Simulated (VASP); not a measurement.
# TiCuNi2 (I4/mmm) in VASP: further runs

Aim: see how the results for TiCuNi2 move with the level of theory and the settings. Levels: PBEsol, LDA. Tasks: single point.

All numbers are computed with VASP 6.6.1; they aren't measurements. Logs are shortened: lines on timing, memory, paths and dates and some standing lists are left out, and cuts for length are marked.

## 1. The cell of the first run

The structure is tetragonal, space group I4/mmm (No. 139). The conventional cell has a = 3.674 Å, b = 3.674 Å, c = 7.149 Å, α = 90.00°, β = 90.00°, γ = 90.00°. Cu (site symmetry 4/mmm) has 8 Ni at 2.56 Å and 4 Ti at 2.60 Å within 3.4 Å. Within 3.4 Å of Ni (site symmetry -4m2) lie 4 Cu at 2.56 Å and 4 Ti at 2.56 Å and 4 Ni at 2.60 Å. Within 3.4 Å of Ti (site symmetry 4/mmm) lie 8 Ni at 2.56 Å and 4 Cu at 2.60 Å.

## 2. Single point, PBEsol, collinear spin, ferromagnetic start

INCAR reads:

```
SYSTEM = TiCuNi2
PREC     = Accurate       ! precision mode
ENCUT    = 520            ! plane-wave cutoff, eV
EDIFF    = 1E-6           ! SCF threshold, eV
ISMEAR   = -1             ! smearing method
SIGMA    = 0.05           ! smearing width, eV
LREAL    = .False.        ! projectors in reciprocal space
LASPH    = .True.         ! aspherical terms in the spheres
NELM     = 150            ! most SCF steps
ALGO     = Normal         ! electronic algorithm
ISIF     = 2              ! what is computed and relaxed
LWAVE    = .False.        ! write WAVECAR
LCHARG   = .False.        ! write CHGCAR
ISPIN    = 2              ! spin polarisation
MAGMOM   = 0.6 1 1 1      ! initial moments
LORBIT   = 11             ! projections on sites
LMAXMIX  = 4              ! l up to which the mixer works
GGA      = PS             ! functional
NBANDS   = 34             ! bands
```

KPOINTS reads:

```
regular mesh
0
Gamma
  10 10 10
  0 0 0
```

POSCAR reads:

```
TiCuNi2
1.0
   -1.8367805000      1.8367805000      3.5746710000
    1.8367805000     -1.8367805000      3.5746710000
    1.8367805000      1.8367805000     -3.5746710000
Cu Ni Ti
1 2 1
Direct
    0.5000000000      0.5000000000      0.0000000000
    0.2500000000      0.7500000000      0.5000000000
    0.7500000000      0.2500000000      0.5000000000
    0.0000000000      0.0000000000      0.0000000000
```

Potentials or basis: VASP PAW PBE potentials, release 64 (Cu, Ni, Ti_sv).

Command:

```console
> cat potpaw_PBE.64/Cu/POTCAR potpaw_PBE.64/Ni/POTCAR potpaw_PBE.64/Ti_sv/POTCAR > POTCAR
> mpirun -np 1 vasp_std > vasp.out
```

OUTCAR:

```text
SYSTEM = TiCuNi2
   PREC = Accurate
   ENCUT = 520
   EDIFF = 1E-6
   ISMEAR = -1
   LREAL = .False.
   LASPH = .True.
   NELM = 150
   ISIF = 2
   ISPIN = 2
   LORBIT = 11
   GGA = PS

 ion  position               nearest neighbor table
   1  0.500  0.500  0.000-   2 2.56   3 2.56   2 2.56   3 2.56   2 2.56   3 2.56   2 2.56   3 2.56
                             4 2.60   4 2.60   4 2.60   4 2.60
   2  0.250  0.750  0.500-   1 2.56   4 2.56   1 2.56   4 2.56   4 2.56   1 2.56   4 2.56   1 2.56
                             3 2.60   3 2.60   3 2.60   3 2.60
   3  0.750  0.250  0.500-   1 2.56   4 2.56   1 2.56   4 2.56   1 2.56   4 2.56   1 2.56   4 2.56
                             2 2.60   2 2.60   2 2.60   2 2.60
   4  0.000  0.000  0.000-   2 2.56   3 2.56   2 2.56   3 2.56   3 2.56   2 2.56   3 2.56   2 2.56
                             1 2.60   1 2.60   1 2.60   1 2.60

  LATTYP: Found a body centered tetragonal cell.
 ALAT       =     3.6735610000
 C/A-ratio  =     1.9461612316

  Lattice vectors:

 A1 = (  -1.8367805000,   1.8367805000,   3.5746710000)
 A2 = (   1.8367805000,  -1.8367805000,   3.5746710000)
 A3 = (   1.8367805000,   1.8367805000,  -3.5746710000)

Analysis of symmetry for initial positions (statically):
=====================================================================
 Subroutine PRICEL returns:
 Original cell was already a primitive cell.

 Routine SETGRP: Setting up the symmetry group for a
 body centered tetragonal supercell.

 Subroutine GETGRP returns: Found 16 space group operations
 (whereof 16 operations were pure point group operations)
 out of a pool of 16 trial point group operations.

The static configuration has the point symmetry D_4h.

Analysis of symmetry for dynamics (positions and initial velocities):
=====================================================================
 Subroutine PRICEL returns:
 Original cell was already a primitive cell.

 Routine SETGRP: Setting up the symmetry group for a
 body centered tetragonal supercell.

 Subroutine GETGRP returns: Found 16 space group operations
 (whereof 16 operations were pure point group operations)
 out of a pool of 16 trial point group operations.

The dynamic configuration has the point symmetry D_4h.

Analysis of structural, dynamic, and magnetic symmetry:
=====================================================================
 Subroutine PRICEL returns:
 Original cell was already a primitive cell.

 Routine SETGRP: Setting up the symmetry group for a
 body centered tetragonal supercell.

 Subroutine GETGRP returns: Found 16 space group operations
 (whereof 16 operations were pure point group operations)
 out of a pool of 16 trial point group operations.

The overall configuration has the point symmetry D_4h.

 Subroutine INISYM returns: Found 16 space group operations
[... 136 lines left out ...]
 NGX is ok and might be reduce to    36
   NGX = 17   NGY = 17   NGZ = 17

 number of electron      42.9999990 magnetization       0.0003981

 number of electron      42.9999990 magnetization      -0.0000854

 Free energy of the ion-electron system (eV)
  ---------------------------------------------------
  ext. energy  EPLUGINS =         0.00000000
  ---------------------------------------------------
  free energy    TOTEN  =       -26.36753441 eV

  energy without entropy =      -26.35311383  energy(sigma->0) =      -26.36032412

 E-fermi :   9.0747     XC(G=0): -13.0287

 val. band max:        9.0601913697   @ k =  -0.2000  -0.4000   0.1000
 cond. band min:       9.0940799284   @ k =  -0.4000   0.5000   0.3000
 fundamental gap:      0.0338885587
 Fermi energy:         9.0746910432

 spin component 1

 k-point     1 :       0.0000    0.0000    0.0000
  band No.  band energies     occupation
      1     -47.7436      1.00000
      2     -24.1064      1.00000
      3     -24.1064      1.00000
      4     -24.0591      1.00000
      5       0.5500      1.00000
      6       4.5322      1.00000
[... 853 lines left out ...]
     32      19.9112      0.00000
     33      23.5553      0.00000

 [... further k-points ...]

 spin component 2

 k-point     1 :       0.0000    0.0000    0.0000
  band No.  band energies     occupation
      1     -47.7436      1.00000
      2     -24.1065      1.00000
      3     -24.1065      1.00000
      4     -24.0592      1.00000
      5       0.5500      1.00000
      6       4.5323      1.00000
[... 853 lines left out ...]
     32      19.9113      0.00000
     33      23.5553      0.00000

 [... further k-points ...]

 [bands above 33 left out]

------------------------ aborting loop because EDIFF is reached ----------------------------------------

  FORCE on cell =-STRESS in cart. coord.  units (eV):
  Direction    XX          YY          ZZ          XY          YZ          ZX
  --------------------------------------------------------------------------------------
  -------------------------------------------------------------------------------------
  Total       -1.9084566     -1.9084566     -2.1492745      0.0000000      0.0000000      0.0000000
  in kB      -63.3843839    -63.3843839    -71.3825199      0.0000000      0.0000000      0.0000000
  external PRESSURE =     -66.0504292 kB  Pullay stress =       0.0000000 kB

 VOLUME and BASIS-vectors are now :
 -----------------------------------------------------------------------------
  energy-cutoff  :      520.00
  volume of cell :       48.24
      direct lattice vectors                 reciprocal lattice vectors
    -1.836780500  1.836780500  3.574671000     0.000000000  0.272215433  0.139873012
     1.836780500 -1.836780500  3.574671000     0.272215433  0.000000000  0.139873012
     1.836780500  1.836780500 -3.574671000     0.272215433  0.272215433  0.000000000

 POSITION                                       TOTAL-FORCE (eV/Angst)
 -----------------------------------------------------------------------------------
      0.00000      0.00000      3.57467        -0.000000     -0.000000      0.000000
      1.83678     -0.00000      1.78734         0.000000     -0.000000      0.000000
     -0.00000      1.83678      1.78734         0.000000      0.000000     -0.000000
      0.00000      0.00000      0.00000        -0.000000     -0.000000      0.000000
 -----------------------------------------------------------------------------------
    total drift:                               -0.000000      0.000000      0.000000

  FREE ENERGIE OF THE ION-ELECTRON SYSTEM (eV)
  ---------------------------------------------------
  free  energy   TOTEN  =       -26.3675344108 eV

  energy  without entropy=      -26.3531138250  energy(sigma->0) =      -26.36032412

 total charge

# of ion       s       p       d       tot
------------------------------------------
    1        0.520   0.459   9.111  10.089
    2        0.513   0.487   8.345   9.344
    3        0.513   0.487   8.345   9.344
    4        2.242   6.175   1.872  10.289
--------------------------------------------------
tot          3.788   7.607  27.672  39.067

 magnetization (x)

# of ion       s       p       d       tot
------------------------------------------
    1        0.000  -0.000  -0.000  -0.000
    2        0.000  -0.000   0.000   0.000
    3        0.000  -0.000   0.000   0.000
    4       -0.000  -0.000  -0.000  -0.000
--------------------------------------------------
tot          0.000  -0.000   0.000   0.000
```

OSZICAR:

```text
N       E                     dE             d eps       ncg     rms          rms(c)
DAV:   1     0.357323929198E+03    0.35732E+03   -0.18809E+04 14176   0.185E+03
DAV:   2     0.206504977668E+01   -0.35526E+03   -0.33806E+03 13890   0.392E+02
DAV:   3    -0.295723900259E+02   -0.31637E+02   -0.29968E+02 15954   0.134E+02
DAV:   4    -0.310453796617E+02   -0.14730E+01   -0.14530E+01 20498   0.258E+01
DAV:   5    -0.310869565588E+02   -0.41577E-01   -0.41558E-01 16836   0.423E+00    0.228E+01
DAV:   6    -0.298876464328E+02    0.11993E+01   -0.38998E+01 16934   0.137E+02    0.145E+01
DAV:   7    -0.280693331360E+02    0.18183E+01   -0.22535E+01 17910   0.587E+01    0.167E+01
DAV:   8    -0.267285934764E+02    0.13407E+01   -0.98896E+00 20548   0.508E+01    0.623E+00
DAV:   9    -0.263876390391E+02    0.34095E+00   -0.15655E+00 20324   0.378E+01    0.151E+00
DAV:  10    -0.263911086049E+02   -0.34696E-02   -0.21399E-01 23122   0.783E+00    0.181E+00
DAV:  11    -0.263693849121E+02    0.21724E-01   -0.57376E-02 20912   0.521E+00    0.558E-01
DAV:  12    -0.263680683953E+02    0.13165E-02   -0.51908E-03 20990   0.956E-01    0.245E-01
DAV:  13    -0.263676090532E+02    0.45934E-03   -0.10175E-03 21620   0.685E-01    0.939E-02
DAV:  14    -0.263675319612E+02    0.77092E-04   -0.35187E-04 21348   0.177E-01    0.179E-02
DAV:  15    -0.263675349509E+02   -0.29897E-05   -0.23854E-05 17324   0.508E-02    0.905E-03
DAV:  16    -0.263675344108E+02    0.54004E-06   -0.20851E-06 12300   0.183E-02
   1 F= -.26367534E+02 E0= -.26360324E+02  d E =-.144206E-01  mag=     0.0002
```

Run time: 9.8 min. Hardware: 1 thread of Intel Xeon 6975P-C (Granite Rapids), shared host; peak memory 0.43 GiB.

Results:

| Quantity | Value |
| --- | --- |
| Free energy | -26.3675 eV |
| Pressure | -6.6 GPa |
| Net moment | 0.00 μB per cell |
| Valence electrons inside the program's atomic spheres | Cu 10.09; Ni 9.34; Ti 10.29 |

Levels at points of the mesh, in eV from the Fermi level:
Spin up:
```tsv
k point	band 19	band 20	band 21	band 22	band 23	band 24
(0.00, 0.00, 0.00)	-0.88	-0.31	0.52	0.92	0.92	1.25
(0.50, 0.00, 0.00)	-1.43	-1.17	-0.85	-0.33	0.56	1.63
(0.50, 0.50, 0.00)	-1.22	-1.15	-0.23	-0.08	0.69	0.86
(0.50, 0.50, 0.50)	-1.34	-0.76	-0.31	1.25	1.98	2.13
```
Spin down:
```
           k point  band 18  band 19  band 20  band 21  band 22  band 23  band 24  band 25
(0.00, 0.00, 0.00)    -1.22    -0.88    -0.31     0.52     0.92     0.92     1.25     2.15
(0.50, 0.00, 0.00)    -1.68    -1.43    -1.17    -0.85    -0.33     0.56     1.63     1.90
(0.50, 0.50, 0.00)    -1.27    -1.22    -1.15    -0.23    -0.08     0.69     0.86     1.15
(0.50, 0.50, 0.50)    -1.34    -1.34    -0.76    -0.31     1.25     1.98     2.13     2.17
```

Caveat: the cell stands under tension; the moments typed at the start vanished in this run; the PAW data sets were made with another functional, which shifts forces and pressure a little.

## 3. Single point, LDA, collinear spin, ferromagnetic start

INCAR reads:

```
  PREC = Accurate
  ENCUT = 520
  EDIFF = 1E-6
  ISMEAR = -1
  SIGMA = 0.05
  LREAL = F
  LASPH = T
  NELM = 150
  ALGO = Fast
  ISIF = 2
  LWAVE = F
  LCHARG = F
  ISPIN = 2
  MAGMOM = 0.6 1 1 1
  LORBIT = 11
  LMAXMIX = 4
  NBANDS = 34
```

KPOINTS reads:

```
Automatic mesh
0
Gamma
  10 10 10
```

POSCAR is that of step 2.

Potentials or basis: VASP PAW LDA potentials, release 64 (Cu, Ni, Ti_sv).

Command:

```console
> cat potpaw_LDA.64/Cu/POTCAR potpaw_LDA.64/Ni/POTCAR potpaw_LDA.64/Ti_sv/POTCAR > POTCAR
> mpirun -np 1 vasp_std > vasp.out
```

It took 19 min on 1 thread of Intel Xeon 6975P-C (Granite Rapids), shared host; peak memory 0.38 GiB.

The run converged. Its results:

- Free energy: -27.8528 eV
- Pressure: -12.6 GPa
- Net moment: 0.00 μB per cell
- Valence electrons inside the program's atomic spheres: Cu 10.10; Ni 9.35; Ti 10.30

Stress tensor (GPa, compression positive):
```
-12.37   0.00   0.00
  0.00 -12.37   0.00
  0.00   0.00 -13.19
```

Levels at points of the mesh, in eV from the Fermi level:
Spin up:
```
           k point  band 17  band 18  band 19  band 20  band 21  band 22  band 23  band 24  band 25  band 26
(0.00, 0.00, 0.00)    -1.66    -1.25    -0.89    -0.34     0.50     0.90     0.90     1.22     2.11     2.79
(0.50, 0.00, 0.00)    -1.77    -1.70    -1.45    -1.19    -0.86    -0.34     0.53     1.60     1.88     2.25
(0.50, 0.50, 0.00)    -1.47    -1.29    -1.25    -1.18    -0.16    -0.01     0.66     0.85     1.13     1.45
(0.50, 0.50, 0.50)    -1.38    -1.36    -1.36    -0.77    -0.34     1.22     1.94     2.10     2.17     2.17
```
Spin down:
| k point | band 17 | band 18 | band 19 | band 20 | band 21 | band 22 | band 23 | band 24 | band 25 | band 26 |
| --- | --- | --- | --- | --- | --- | --- | --- | --- | --- | --- |
| (0.00, 0.00, 0.00) | -1.66 | -1.25 | -0.89 | -0.34 | 0.50 | 0.90 | 0.90 | 1.22 | 2.11 | 2.79 |
| (0.50, 0.00, 0.00) | -1.77 | -1.70 | -1.45 | -1.19 | -0.86 | -0.34 | 0.53 | 1.60 | 1.88 | 2.25 |
| (0.50, 0.50, 0.00) | -1.47 | -1.29 | -1.25 | -1.18 | -0.16 | -0.01 | 0.66 | 0.85 | 1.13 | 1.45 |
| (0.50, 0.50, 0.50) | -1.38 | -1.36 | -1.36 | -0.77 | -0.34 | 1.22 | 1.94 | 2.10 | 2.17 | 2.17 |

Caveat: the cell stands under tension; the moments typed at the start vanished in this run.
